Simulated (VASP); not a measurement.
# LiHPd (P4/mmm) in VASP: further runs, part 2 of 2

VASP 6.6.1. Earlier steps stand in the parts before.

## Step 3: Single point, r2SCAN

POSCAR reads:

```
LiHPd
1.0
    2.7794667000      0.0000000000      0.0000000000
    0.0000000000      2.7794667000      0.0000000000
    0.0000000000      0.0000000000      3.9043154300
Li H Pd
1 1 1
Direct
    0.5000000000      0.5000000000      0.5000000000
    0.5000000000      0.5000000000      0.0000000000
    0.0000000000      0.0000000000      0.0000000000
```

INCAR.step1 reads:

```
PREC     = Accurate       # precision mode
ENCUT    = 520            # plane-wave cutoff, eV
ISMEAR   = 0              # smearing method
SIGMA    = 0.1            # smearing width, eV
LREAL    = F              # projectors in reciprocal space
LASPH    = T              # aspherical terms in the spheres
NELM     = 100            # most SCF steps
NBANDS   = 14             # bands
GGA      = PE             # functional
ALGO     = Normal         # electronic algorithm
EDIFF    = 1E-4           # SCF threshold, eV
LWAVE    = T              # write WAVECAR
LCHARG   = F              # write CHGCAR
```

INCAR.step2 reads:

```
PREC     = Accurate       # precision mode
ENCUT    = 520            # plane-wave cutoff, eV
EDIFF    = 1E-6           # SCF threshold, eV
ISMEAR   = 0              # smearing method
SIGMA    = 0.1            # smearing width, eV
LREAL    = F              # projectors in reciprocal space
LASPH    = T              # aspherical terms in the spheres
NELM     = 100            # most SCF steps
ALGO     = Normal         # electronic algorithm
ISIF     = 2              # what is computed and relaxed
LWAVE    = F              # write WAVECAR
LCHARG   = F              # write CHGCAR
METAGGA  = R2SCAN         # meta-GGA
LMIXTAU  = T            
NBANDS   = 14             # bands
ISTART   = 1
```

KPOINTS reads:

```
regular mesh
0
Gamma
  12 12 10
```

Potentials or basis: VASP PAW PBE potentials, release 64 (Li_sv, H, Pd).

Run with:

```sh
> cat potpaw_PBE.64/Li_sv/POTCAR potpaw_PBE.64/H/POTCAR potpaw_PBE.64/Pd/POTCAR > POTCAR
> cp INCAR.step1 INCAR
> mpirun -np 1 vasp_std > vasp.out
> cp INCAR.step2 INCAR
> mpirun -np 1 vasp_std > vasp.out
```

OUTCAR:

```text
PREC = Accurate
   ENCUT = 520
   EDIFF = 1E-6
   ISMEAR = 0
   LREAL = F
   LASPH = T
   NELM = 100
   ISIF = 2
   METAGGA = R2SCAN
   ISTART = 1

 ion  position               nearest neighbor table
   1  0.500  0.500  0.500-   3 2.77   3 2.77   3 2.77   3 2.77   3 2.77   3 2.77   3 2.77   3 2.77

   2  0.500  0.500  0.000-   3 1.97   3 1.97   3 1.97   3 1.97
   3  0.000  0.000  0.000-   2 1.97   2 1.97   2 1.97   2 1.97   1 2.77   1 2.77   1 2.77   1 2.77
                             1 2.77   1 2.77   1 2.77   1 2.77

  LATTYP: Found a simple tetragonal cell.
 ALAT       =     2.7794667000
 C/A-ratio  =     1.4046994807

  Lattice vectors:

 A1 = (   2.7794667000,   0.0000000000,   0.0000000000)
 A2 = (   0.0000000000,   2.7794667000,   0.0000000000)
 A3 = (   0.0000000000,   0.0000000000,   3.9043154300)

Analysis of symmetry for initial positions (statically):
=====================================================================
 Subroutine PRICEL returns:
 Original cell was already a primitive cell.

 Routine SETGRP: Setting up the symmetry group for a
 simple tetragonal supercell.

 Subroutine GETGRP returns: Found 16 space group operations
[... 185 lines left out ...]
      8       7.9091      0.00000
      9      12.0763      0.00000
     10      17.2938      0.00000
     11      17.2938      0.00000
     12      21.8846      0.00000
     13      22.2531      0.00000
     14      26.2123      0.00000
[... 377 lines left out ...]
      1     -41.2839      2.00000
      2      -1.6459      2.00000
      3       2.5545      2.00000
      4       3.0041      2.00000
      5       3.1496      2.00000
      6       4.1528      2.00000
      7       5.7137      2.00000
      8       8.9880      0.00000
      9      11.4579      0.00000
     10      14.7930      0.00000
     11      15.6811      0.00000
     12      18.1905      0.00000
     13      18.6499      0.00000
     14      18.9822      0.00000

 [... further k-points ...]

------------------------ aborting loop because EDIFF is reached ----------------------------------------

  FORCE on cell =-STRESS in cart. coord.  units (eV):
  Direction    XX          YY          ZZ          XY          YZ          ZX
  --------------------------------------------------------------------------------------
  -------------------------------------------------------------------------------------
  Total       -0.0402425     -0.0402425      0.0018215      0.0000000      0.0000000      0.0000000
  in kB       -2.1376035     -2.1376035      0.0967558      0.0000000      0.0000000      0.0000000
  external PRESSURE =      -1.3928171 kB  Pullay stress =       0.0000000 kB

 VOLUME and BASIS-vectors are now :
 -----------------------------------------------------------------------------
  energy-cutoff  :      520.00
  volume of cell :       30.16
      direct lattice vectors                 reciprocal lattice vectors
     2.779466700  0.000000000  0.000000000     0.359781249  0.000000000  0.000000000
     0.000000000  2.779466700  0.000000000     0.000000000  0.359781249  0.000000000
     0.000000000  0.000000000  3.904315430     0.000000000  0.000000000  0.256126847

 POSITION                                       TOTAL-FORCE (eV/Angst)
 -----------------------------------------------------------------------------------
      1.38973      1.38973      1.95216         0.000000      0.000000      0.000000
      1.38973      1.38973      0.00000         0.000000      0.000000      0.000000
      0.00000      0.00000      0.00000         0.000000      0.000000      0.000000
 -----------------------------------------------------------------------------------
    total drift:                                0.000000      0.000000      0.000000

  FREE ENERGIE OF THE ION-ELECTRON SYSTEM (eV)
  ---------------------------------------------------
  free  energy   TOTEN  =       -30.0259960364 eV

  energy  without entropy=      -30.0246549761  energy(sigma->0) =      -30.02532551
```

Wall time 4.4 min (1 thread of AMD EPYC 7R43 (Zen 3), shared host); peak memory 0.17 GiB.

What came out:

- Free energy: -30.0260 eV
- Band gap on the k mesh: none (metal or under the smearing width)

Caveat: the cutoff is under 1.25 times the usual one of these potentials, so pressure, stress and relaxed cells hold a basis-set (Pulay) error; the PAW data sets were made with another functional, which shifts forces and pressure a little.

## Step 4: Single point, r2SCAN

POSCAR is that of step 3.

INCAR.step1 reads:

```
SYSTEM = LiHPd
PREC = Accurate
ENCUT = 520
ISMEAR = 0
SIGMA = 0.1
LREAL = .FALSE.
LASPH = .TRUE.
NELM = 100
NBANDS = 14
GGA = PE
ALGO = Normal
EDIFF = 1E-4
LWAVE = .TRUE.
LCHARG = .FALSE.
```

INCAR.step2 reads:

```
SYSTEM = LiHPd
PREC = Accurate
ENCUT = 520
EDIFF = 1E-6
ISMEAR = 0
SIGMA = 0.1
LREAL = .FALSE.
LASPH = .TRUE.
NELM = 100
ALGO = Normal
ISIF = 2
LWAVE = .FALSE.
LCHARG = .FALSE.
METAGGA = R2SCAN
LMIXTAU = .TRUE.
NBANDS = 14
ISTART = 1
```

KPOINTS reads:

```
regular mesh
0
G
  14 14 10
  0 0 0
```

Run with:

```sh
> cat potpaw_PBE.64/Li_sv/POTCAR potpaw_PBE.64/H/POTCAR potpaw_PBE.64/Pd/POTCAR > POTCAR
> cp INCAR.step1 INCAR
> mpirun -np 1 vasp_std > vasp.out
> cp INCAR.step2 INCAR
> mpirun -np 1 vasp_std > vasp.out
```

It took 5.7 min on 1 thread of AMD EPYC 7R43 (Zen 3), shared host; peak memory 0.19 GiB.

The run converged. Its results:

```
Free energy            : -30.0226 eV
Band gap on the k mesh : none (metal or under the smearing width)
```

Levels at points of the mesh, in eV from the Fermi level:
| k point | band 3 | band 4 | band 5 | band 6 | band 7 | band 8 | band 9 | band 10 | band 11 | band 12 |
| --- | --- | --- | --- | --- | --- | --- | --- | --- | --- | --- |
| (0.00, 0.00, 0.00) | -5.10 | -4.63 | -2.24 | -2.24 | -1.76 | 1.50 | 5.67 | 10.89 | 10.89 | 15.48 |
| (0.50, 0.00, 0.00) | -5.13 | -4.47 | -3.92 | -3.20 | -2.05 | 1.09 | 6.91 | 8.05 | 9.19 | 11.55 |
| (0.50, 0.50, 0.00) | -3.73 | -3.73 | -2.91 | -0.66 | 1.71 | 1.71 | 4.66 | 6.54 | 8.44 | 11.32 |
| (0.00, 0.00, 0.50) | -5.06 | -2.69 | -2.52 | -2.38 | -2.38 | -1.76 | 10.63 | 13.45 | 14.01 | 14.01 |
| (0.50, 0.00, 0.50) | -4.91 | -4.77 | -3.17 | -2.21 | -2.13 | -0.12 | 3.35 | 7.25 | 11.83 | 15.91 |
| (0.50, 0.50, 0.50) | -4.28 | -4.28 | -2.09 | -0.66 | 4.44 | 4.49 | 4.49 | 5.95 | 6.89 | 6.89 |

Caveat: the cutoff is under 1.25 times the usual one of these potentials, so pressure, stress and relaxed cells hold a basis-set (Pulay) error; the PAW data sets were made with another functional, which shifts forces and pressure a little.

## Step 5: Summary

| k mesh | gap on the mesh (eV) |
| --- | --- |
| 10 × 10 × 8 | none |
| 12 × 12 × 10 | none |
| 14 × 14 × 10 | none |

Alike in all rows: task single point; level r2SCAN; potentials or basis VASP PAW PBE potentials, release 64 (Li_sv, H, Pd); no spin polarisation; cell as given; cutoff (eV) 520; smearing gaussian 0.1 eV.

Every run on the cell as given and a fine mesh finds a metal.

Caveats: the cutoff is under 1.25 times the usual one of these potentials, so pressure, stress and relaxed cells hold a basis-set (Pulay) error; the PAW data sets were made with another functional, which shifts forces and pressure a little.

Absolute energies hang on the potentials; compare differences alone.
